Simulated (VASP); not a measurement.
# LiTi: structure and properties in VASP, part 3 of 3

Aim: relax LiTi, then compute properties on the relaxed cell. The cell is invented: other elements were put on sites of a known structure type. It may not be a known or stable phase.

VASP 6.6.1; SCAN; plane waves and PAW (Li_sv, Ti_sv); invented cell.

So far. Step 3 (Full relaxation (SCAN)): It ends with forces that vanish by symmetry and a pressure of -0.04 GPa. Step 4 (Second relaxation): It ends with forces that vanish by symmetry and a pressure of 0.00 GPa. The volume moved by only 0.09 %, so the volume is settled. The relaxed cell has a = 4.524, c = 3.440 Å (conventional setting).

The database entry behind the starting cell differs from later determinations by our own check (about 0.2 % short), so it need not match the best structure at ambient conditions.

## (5) Density, ELF and potential (SCAN)

A single point on the relaxed cell gives a clean self-consistent state, with density, ELF and potential written out.

INCAR reads:

```
SYSTEM = LiTi
PREC = Accurate
ENCUT = 650
EDIFF = 1E-06
NELM = 100
ISMEAR = 1
SIGMA = 0.2
LREAL = .FALSE.
ALGO = Normal
METAGGA = SCAN
LASPH = .TRUE.
NBANDS = 21
LORBIT = 11
LWAVE = .FALSE.
LCHARG = .TRUE.
ISIF = 2
LELF = .TRUE.
LVHAR = .TRUE.
```

POSCAR reads:

```
LiTi
1.0
    4.5242456332      0.0000000023      0.0000000000
   -2.2621228079      3.9181116488      0.0000000000
    0.0000000000      0.0000000000      3.4402816606
Li Ti
2 2
Direct
    0.0000000000      0.0000000000      0.0000000000
    0.0000000000      0.0000000000      0.5000000000
    0.3333333300      0.6666666700      0.2500000000
    0.6666666700      0.3333333300      0.7500000000
```

KPOINTS reads:

```
Automatic mesh
0
Gamma
7 7 8
0 0 0
```

The projector-augmented-wave data sets are Li_sv and Ti_sv (PBE family, release 64).

On the command line:

```sh
$ mpirun -np 2 vasp_std
```

Log:

```text
[banner, memory and clock lines left out]
running    2 mpi-ranks, on    1 nodes
 distrk:  each k-point on    2 cores,    1 groups
 distr:  one band on    1 cores,    2 groups

 POSCAR found type information on POSCAR LiTi
 POSCAR found :  2 types and       4 ions
 [... a notice as in an earlier step ...]

 LDA part: xc-table for (None), standard interpolation
|                                                                             |
|           W    W    AA    RRRRR   N    N  II  N    N   GGGG   !!!           |
|           W    W   A  A   R    R  NN   N  II  NN   N  G    G  !!!           |
|           W    W  A    A  R    R  N N  N  II  N N  N  G       !!!           |
|           W WW W  AAAAAA  RRRRR   N  N N  II  N  N N  G  GGG   !            |
|           WW  WW  A    A  R   R   N   NN  II  N   NN  G    G                |
|           W    W  A    A  R    R  N    N  II  N    N   GGGG   !!!           |
|                                                                             |
|     The number of bands has been changed from the values supplied in        |
|     The orbitals not found in the WAVECAR file will be initialized with     |
|     random numbers, which is usually adequate. For correlated               |
|     calculations, however, you should redo the groundstate calculation.     |
|     I found NBANDS = 21. Now, NBANDS = 22.                                  |
|                                                                             |

 POSCAR, INCAR and KPOINTS ok, starting setup
 FFT: planning ... GRIDC
 FFT: planning ... GRID_SOFT
 FFT: planning ... GRID
 WAVECAR not read
 entering main loop
       N       E                     dE             d eps       ncg     rms          rms(c)
DAV:   1     0.329251488684E+03    0.32925E+03   -0.17193E+04  1760   0.187E+03
DAV:   2     0.676950830084E+00   -0.32857E+03   -0.32182E+03  1790   0.515E+02
DAV:   3    -0.420655490678E+02   -0.42742E+02   -0.41457E+02  3412   0.138E+02
DAV:   4    -0.463599168852E+02   -0.42944E+01   -0.42501E+01  2652   0.457E+01
DAV:   5    -0.466674483329E+02   -0.30753E+00   -0.30735E+00  2780   0.100E+01    0.145E+01
DAV:   6    -0.340213775990E+02    0.12646E+02   -0.49108E+01  2382   0.552E+01    0.407E+00
DAV:   7    -0.337117537855E+02    0.30962E+00   -0.28296E+00  2134   0.120E+01    0.195E+00
DAV:   8    -0.337799113248E+02   -0.68158E-01   -0.56210E-01  2544   0.549E+00    0.764E-01
DAV:   9    -0.337687438377E+02    0.11167E-01   -0.50910E-02  2448   0.168E+00    0.407E-01
DAV:  10    -0.337713544765E+02   -0.26106E-02   -0.45024E-03  2486   0.643E-01    0.230E-01
DAV:  11    -0.337714735890E+02   -0.11911E-03   -0.72911E-03  2280   0.612E-01    0.682E-02
DAV:  12    -0.337718879640E+02   -0.41437E-03   -0.55289E-04  2524   0.182E-01    0.252E-02
DAV:  13    -0.337722206686E+02   -0.33270E-03   -0.53920E-05  2444   0.698E-02    0.226E-02
DAV:  14    -0.337724572409E+02   -0.23657E-03   -0.55681E-05  2668   0.523E-02    0.669E-03
DAV:  15    -0.337725212229E+02   -0.63982E-04   -0.54719E-06  2160   0.174E-02    0.309E-03
DAV:  16    -0.337725506934E+02   -0.29471E-04   -0.18931E-06  1594   0.106E-02    0.520E-04
DAV:  17    -0.337725517231E+02   -0.10297E-05   -0.22583E-07  1000   0.424E-03    0.238E-04
DAV:  18    -0.337725520015E+02   -0.27838E-06   -0.97225E-08   946   0.245E-03
   1 F= -.33772552E+02 E0= -.33775068E+02  d E =0.754889E-02
```

Wall time 5 min (2 MPI ranks of AMD EPYC 7R43, shared host); peak memory 0.32 GiB; 9.9 min of CPU time.

Parts of OUTCAR (step 5):

```text
   k-points           NKPTS =     40   k-points in BZ     NKDIM =     40   number of bands    NBANDS=     22

   NELECT =      30.0000    total number of electrons

 E-fermi :   5.3213

 k-point     1 :       0.0000    0.0000    0.0000
  band No.  band energies     occupation
    ...
     10     -29.1957      2.00000
     11       0.0350      2.00000
     12       4.0105      2.00000
     13       4.0106      2.00000
     14       4.2017      2.00000
     15       5.9851     -0.00003
     16       5.9851     -0.00003
     17       6.3362     -0.00000
     18       6.3363     -0.00000
     19       6.9026     -0.00000
    ...

  Total       -0.0013440     -0.0013440      0.0020629     -0.0000000      0.0000000      0.0000000
  in kB       -0.0353101     -0.0353101      0.0541975     -0.0000000      0.0000000      0.0000000
  external PRESSURE =      -0.0054742 kB  Pullay stress =       0.0000000 kB

 POSITION                                       TOTAL-FORCE (eV/Angst)
 -----------------------------------------------------------------------------------
      0.00000      0.00000      0.00000        -0.000000      0.000000      0.000000
      0.00000      0.00000      1.72014        -0.000000      0.000000      0.000000
     -0.00000      2.61207      0.86007         0.000000     -0.000000     -0.000000
      2.26212      1.30604      2.58021        -0.000000      0.000000      0.000000
 -----------------------------------------------------------------------------------
    total drift:                                0.000000     -0.000000     -0.000000

  FREE ENERGIE OF THE ION-ELECTRON SYSTEM (eV)
  ---------------------------------------------------
  free  energy   TOTEN  =       -33.7725520015 eV

  energy  without entropy=      -33.7801008953  energy(sigma->0) =      -33.77506830

[... 8 parts as in an earlier step ...]

[... 8 further parts left out ...]
```

This step gave:

```yaml
scf_cycles: 18
bands: 22
pressure: -5.47e-4 GPa
```

Valence electrons inside each PAW sphere by angular momentum. Sphere charges, by row:

```
atom  s (e)  p (e)  d (e)  tot (e)
 Li1  2.063  0.064      0    2.127
 Li2  2.063  0.064      0    2.127
 Ti3   2.21  6.101  1.706    10.02
 Ti4   2.21  6.101  1.706    10.02
```

ELF in the ac plane at fractional y = 0.000, with atoms of Li within 0.2 Å of it. It is the smooth field of the valence electrons, not physical close to the nuclei.

Ten even steps from '_' (0.16 × 1e-1) to '@' (9.36 × 1e-1), each cell a mean:
```
@@--__==++==--::--++++::__**
____..++++==::::--++**==____
____::++++==::::--==**==..__
++..__==++==::::--++++::__::
@@++__--++==--::--++++....%%
@@--__==++==--::--++++::__**
____..++++==::::--++**==____
____::++++==::::--==**==..__
++..__==++==::::--++++::__::
@@++__--++==--::--++++....%%
```
Columns run along a (4.5 Å), rows up along c (3.4 Å). Atoms in or near the plane, at fractional coordinates: Li at (0.00, 0.00), Li at (0.00, 0.50).

Valence density in the ac plane at fractional y = 0.000, with atoms of Li within 0.2 Å of it. It is the smooth field of the valence electrons, not physical close to the nuclei.

Ten steps, logarithmic in the rise over the least value, from '_' (0.11 × 1e0 e/Å³) to '@' (8.79 × 1e0 e/Å³), each cell a mean:
```
%%**..__________________--##
--..______________________::
____________________________
**==____________________..++
@@##..__________________==%%
%%**..__________________--##
--..______________________::
____________________________
**==____________________..++
@@##..__________________==%%
```
Columns run along a (4.5 Å), rows up along c (3.4 Å). Atoms in or near the plane, at fractional coordinates: Li at (0.00, 0.00), Li at (0.00, 0.50).

Electrostatic potential energy in the ac plane at fractional y = 0.000, with atoms of Li within 0.2 Å of it. With pseudopotentials it is smooth inside the atoms' cores, unlike the true potential.

Values in eV, 10 rows by 14 columns, each cell a mean:
```
-40 -22  -5   0   2   1   0   0   1   2   1  -1  -9 -31
-13  -8  -3   1   2   1   0   0   0   2   1   0  -5 -10
 -9  -6  -2   1   2   1   0  -1   0   1   2   0  -4  -8
-27 -14  -4   0   2   1   0   0   1   2   1  -1  -6 -20
-46 -29  -6   0   2   1   1   0   1   2   1  -2 -12 -40
-40 -22  -5   0   2   1   1   0   1   2   1  -1  -9 -31
-13  -8  -3   1   2   1   0   0   0   1   2   0  -5 -10
 -9  -6  -2   1   2   1   0  -1   0   1   2   0  -4  -8
-27 -14  -4   0   2   1   0   0   1   2   1  -1  -6 -20
-46 -29  -6   0   2   1   1   0   1   2   1  -2 -12 -40
```
Columns run along a (4.5 Å; values clipped at the 3rd and 97th percentile), rows up along c (3.4 Å). Atoms in or near the plane, at fractional coordinates: Li at (0.00, 0.00), Li at (0.00, 0.50).

In this run the pressure is 0.00 GPa, small enough to go on.

## (6) Bands along the symmetry lines (SCAN)

The mesh alone shows little of the dispersion and can miss band extrema, so KPOINTS_OPT adds a path through the symmetry points after the self-consistent cycle.

INCAR reads:

```
SYSTEM = LiTi
PREC = Accurate
ENCUT = 650
EDIFF = 1E-06
NELM = 100
ISMEAR = 1
SIGMA = 0.2
LREAL = .FALSE.
ALGO = Normal
METAGGA = SCAN
LASPH = .TRUE.
NBANDS = 29
LORBIT = 11
LWAVE = .FALSE.
LCHARG = .FALSE.
KPAR = 2
```

POSCAR is that of step 5.

KPOINTS is that of step 5.

KPOINTS_OPT reads:

```
Line mode
16
Line-mode
Reciprocal
  0.00000000   0.00000000   0.00000000 GAMMA
  0.50000000   0.00000000   0.00000000 M

  0.50000000   0.00000000   0.00000000 M
  0.33333333   0.33333333   0.00000000 K

  0.33333333   0.33333333   0.00000000 K
  0.00000000   0.00000000   0.00000000 GAMMA

  0.00000000   0.00000000   0.00000000 GAMMA
  0.00000000   0.00000000   0.50000000 A

  0.00000000   0.00000000   0.50000000 A
  0.50000000   0.00000000   0.50000000 L

  0.50000000   0.00000000   0.50000000 L
  0.33333333   0.33333333   0.50000000 H

  0.33333333   0.33333333   0.50000000 H
  0.00000000   0.00000000   0.50000000 A

  0.50000000   0.00000000   0.50000000 L
  0.50000000   0.00000000   0.00000000 M

  0.33333333   0.33333333   0.00000000 K
  0.33333333   0.33333333   0.50000000 H
```

On the command line:

```sh
$ mpirun -np 2 vasp_std
```

Log:

```text
[... set-up lines as in an earlier step ...]
 entering main loop
       N       E                     dE             d eps       ncg     rms          rms(c)
DAV:   1     0.353021613247E+03    0.35302E+03   -0.15706E+04  2320   0.141E+03
DAV:   2     0.160337800819E+01   -0.35142E+03   -0.33827E+03  2335   0.423E+02
DAV:   3    -0.426625324455E+02   -0.44266E+02   -0.42846E+02  3945   0.113E+02
DAV:   4    -0.464441653655E+02   -0.37816E+01   -0.36626E+01  3225   0.347E+01
DAV:   5    -0.466733194250E+02   -0.22915E+00   -0.22888E+00  3316   0.707E+00    0.145E+01
DAV:   6    -0.341137477972E+02    0.12560E+02   -0.21301E+01  3038   0.419E+01    0.490E+00
DAV:   7    -0.337332221550E+02    0.38053E+00   -0.20957E+00  2860   0.102E+01    0.185E+00
DAV:   8    -0.338097258505E+02   -0.76504E-01   -0.47819E-01  2957   0.510E+00    0.147E+00
DAV:   9    -0.337713192076E+02    0.38407E-01   -0.75808E-02  2824   0.248E+00    0.508E-01
DAV:  10    -0.337713744649E+02   -0.55257E-04   -0.12080E-02  2999   0.941E-01    0.169E-01
DAV:  11    -0.337712664830E+02    0.10798E-03   -0.19800E-03  2962   0.314E-01    0.625E-02
DAV:  12    -0.337724240744E+02   -0.11576E-02   -0.66117E-04  2872   0.194E-01    0.413E-02
DAV:  13    -0.337722203222E+02    0.20375E-03   -0.12703E-04  3615   0.807E-02    0.203E-02
DAV:  14    -0.337723065590E+02   -0.86237E-04   -0.16802E-05  3413   0.251E-02    0.140E-02
DAV:  15    -0.337724915191E+02   -0.18496E-03   -0.20365E-05  2987   0.331E-02    0.316E-03
DAV:  16    -0.337725134757E+02   -0.21957E-04   -0.11809E-06  2359   0.888E-03    0.823E-04
DAV:  17    -0.337725534966E+02   -0.40021E-04   -0.71339E-07  2069   0.592E-03    0.453E-04
DAV:  18    -0.337725503268E+02    0.31699E-05   -0.49673E-08  1370   0.170E-03    0.189E-04
DAV:  19    -0.337725514645E+02   -0.11377E-05   -0.19177E-08  1340   0.968E-04    0.156E-04
DAV:  20    -0.337725534314E+02   -0.19669E-05   -0.93950E-09  1355   0.661E-04    0.523E-05
DAV:  21    -0.337725532735E+02    0.15788E-06   -0.41801E-09  1330   0.396E-04
   1 F= -.33772553E+02 E0= -.33775070E+02  d E =0.754898E-02
 Start KPOINTS_OPT (optional k-point list driver)
k-point batch [1-40\144]
       N       E                     dE             ncg
DAV:   1    -0.117900025137E+05   -0.36797E+05     2320
DAV:   2    -0.260452165147E+05   -0.14255E+05     2330
DAV:   3    -0.278749061683E+05   -0.18297E+04     3762
DAV:   4    -0.280221952352E+05   -0.14729E+03     3188
DAV:   5    -0.280318213617E+05   -0.96261E+01     3142
DAV:   6    -0.280319877917E+05   -0.16643E+00     3127
DAV:   7    -0.280319939950E+05   -0.62033E-02     3314
DAV:   8    -0.280319941404E+05   -0.14533E-03     2921
DAV:   9    -0.280319941453E+05   -0.49340E-05     2127
DAV:  10    -0.280319941456E+05   -0.25760E-06     1755
[...]
k-point batch [121-144\144]
       N       E                     dE             ncg
DAV:   1     0.108552655212E+05   -0.31228E+05     1392
DAV:   2     0.231202729135E+04   -0.85432E+04     1397
DAV:   3     0.126532879950E+04   -0.10467E+04     2238
DAV:   4     0.114404402382E+04   -0.12128E+03     1953
DAV:   5     0.113865446511E+04   -0.53896E+01     1855
DAV:   6     0.113855814959E+04   -0.96316E-01     1907
DAV:   7     0.113855461180E+04   -0.35378E-02     1905
DAV:   8     0.113855454959E+04   -0.62207E-04     1926
DAV:   9     0.113855454786E+04   -0.17316E-05     1222
DAV:  10     0.113855454774E+04   -0.12429E-06     1016
```

Wall time 16 min (2 MPI ranks); peak memory 0.53 GiB; 32 min of CPU time.

From OUTCAR (step 6):

```text
   k-points           NKPTS =     40   k-points in BZ     NKDIM =     40   number of bands    NBANDS=     29

   NELECT =      30.0000    total number of electrons

 E-fermi :   5.3213

 k-point     2 :       0.1429    0.0000    0.0000
  band No.  band energies     occupation
    ...
     10     -29.2009      2.00000
     11       0.2017      2.00000
     12       3.9638      2.00000
     13       4.1466      2.00000
     14       4.2400      2.00000
     15       5.8910     -0.00042
     16       6.0107     -0.00001
     17       6.2584     -0.00000
     18       6.3222     -0.00000
     19       6.8420     -0.00000
    ...

  Total        0.0000003      0.0000003      0.0032165      0.0000000     -0.0000000     -0.0000000
  in kB        0.0000083      0.0000083      0.0845030      0.0000000     -0.0000000     -0.0000000
  external PRESSURE =       0.0281732 kB  Pullay stress =       0.0000000 kB

 POSITION                                       TOTAL-FORCE (eV/Angst)
 -----------------------------------------------------------------------------------
      0.00000      0.00000      0.00000         0.000000      0.000000     -0.000000
      0.00000      0.00000      1.72014         0.000000      0.000000     -0.000000
     -0.00000      2.61207      0.86007        -0.000000     -0.000000      0.000000
      2.26212      1.30604      2.58021        -0.000000      0.000000      0.000000
 -----------------------------------------------------------------------------------
    total drift:                                0.000000     -0.000000     -0.000000

  FREE ENERGIE OF THE ION-ELECTRON SYSTEM (eV)
  ---------------------------------------------------
  free  energy   TOTEN  =       -33.7725532735 eV

  energy  without entropy=      -33.7801022498  energy(sigma->0) =      -33.77506960

[... 12 parts as in an earlier step ...]

[... 4 further parts left out ...]
```

Numbers from this step:

| Quantity | Value |
| --- | --- |
| SCF cycles | 21 |
| bands | 29 |
| pressure | 0.002817 GPa |

The electronic bands at the labelled points (eV, zero at the Fermi level; # counts the bands kept):

```
          point     #2     #3     #4     #5     #6    #7    #8    #9
              Γ  -1.31  -1.31  -1.12   0.66   0.66  1.01  1.01  1.58
0.47 of the way  -1.46  -1.07  -0.96   0.49   0.73  0.84  0.99  1.40
              M  -2.30  -1.18  -0.29   0.67   0.85  0.86  0.89  1.00
0.47 of the way  -2.39  -1.44  -0.16   0.61   0.70  0.87  1.06  1.14
              K  -3.00  -1.66   0.25   0.25   0.56  0.96  1.41  1.41
0.47 of the way  -1.47  -1.37  -0.72   0.53   0.73  0.78  1.04  1.24
              Γ  -1.31  -1.31  -1.12   0.66   0.66  1.01  1.01  1.58
0.47 of the way  -1.24  -1.24  -1.05  -0.05  -0.05  1.32  1.32  2.01
              A  -2.46  -0.92  -0.92  -0.92  -0.92  2.28  2.28  2.28
0.47 of the way  -2.17  -0.78  -0.78  -0.68  -0.68  1.80  1.80  1.87
              L  -1.78  -0.36  -0.36  -0.26  -0.26  0.99  0.99  1.25
0.53 of the way  -1.60  -0.59  -0.59  -0.24  -0.24  0.89  0.89  1.52
              H  -1.39  -0.81  -0.81  -0.25  -0.25  0.86  0.86  1.70
0.47 of the way  -1.98  -0.75  -0.75  -0.49  -0.49  1.41  1.41  1.77
              A  -2.46  -0.92  -0.92  -0.92  -0.92  2.28  2.28  2.28
      jump to L  -1.78  -0.36  -0.36  -0.26  -0.26  0.99  0.99  1.25
0.53 of the way  -1.99  -0.78  -0.16   0.09   0.24  0.55  0.70  1.57
              M  -2.30  -1.18  -0.29   0.67   0.85  0.86  0.89  1.00
      jump to K  -3.00  -1.66   0.25   0.25   0.56  0.96  1.41  1.41
0.47 of the way  -2.38  -1.43  -0.02  -0.02   0.06  0.63  1.44  1.44
              H  -1.39  -0.81  -0.81  -0.25  -0.25  0.86  0.86  1.70
```

Of the projections kept (Li, Ti), the largest for each band there; the rest of the weight can lie on other orbitals:

```
point       #2       #3       #4       #5       #6       #7       #8       #9
    Γ  Ti 0.92  Ti 0.92  Ti 0.98  Ti 1.00  Ti 1.00  Ti 1.00  Ti 1.00  Ti 0.99
    M  Ti 0.73  Ti 0.96  Ti 0.86  Ti 1.00  Ti 0.99  Ti 0.99  Ti 1.00  Ti 0.99
    K  Ti 0.93  Ti 0.74  Ti 0.98  Ti 0.98  Ti 0.99  Ti 0.98  Ti 1.00  Ti 1.00
    Γ  Ti 0.92  Ti 0.92  Ti 0.98  Ti 1.00  Ti 1.00  Ti 1.00  Ti 1.00  Ti 0.99
    A  Ti 0.82  Ti 0.98  Ti 0.98  Ti 0.98  Ti 0.98  Ti 0.99  Ti 0.99  Ti 0.99
    L  Ti 0.93  Ti 0.88  Ti 0.88  Ti 0.99  Ti 0.99  Ti 0.97  Ti 0.97  Ti 0.99
```

There is no gap at this level.

Of the bands kept, 3 cross the Fermi level on this path.

## (7) Results

| Item | Value |
| --- | --- |
| relaxed volume | 15.25 Å³/atom |
| relaxed conventional cell a, b, c | 4.524, 4.524, 3.440 Å; angles 90.0, 90.0, 120.0° |
| space group after relaxing, within 0.02 Å | P6_3/mmc (No. 194) |
| band gap | none, a metal |

**Reading.** With SCAN, LiTi relaxes to 15.25 Å³/atom in space group P6_3/mmc (held by the symmetry of the run) and comes out as a metal. Bands along the symmetry lines (SCAN): Of the bands kept, 3 cross the Fermi level on this path. No search among competing phases was made. All values are for a static lattice at zero temperature.

[Lines on the potential files, build, host, timing and source positions are cut from VASP's logs without a mark.]

[Logs are printed without paths, hosts, clocks, repeated set-up lines and the standing remarks that a program may print on its own settings, such as how far it seeks lower states.]

[Hosts, paths, dates, database ids (printed as entryN), source tags and the programs' standing remarks are cut or masked in the printed files.]

[A measured line is paired with the nearest computed mode of its activity, which favours agreement.]

[In band tables of VASP the shares of atoms and orbitals are scaled to a sum of 1 inside the atoms' spheres.]
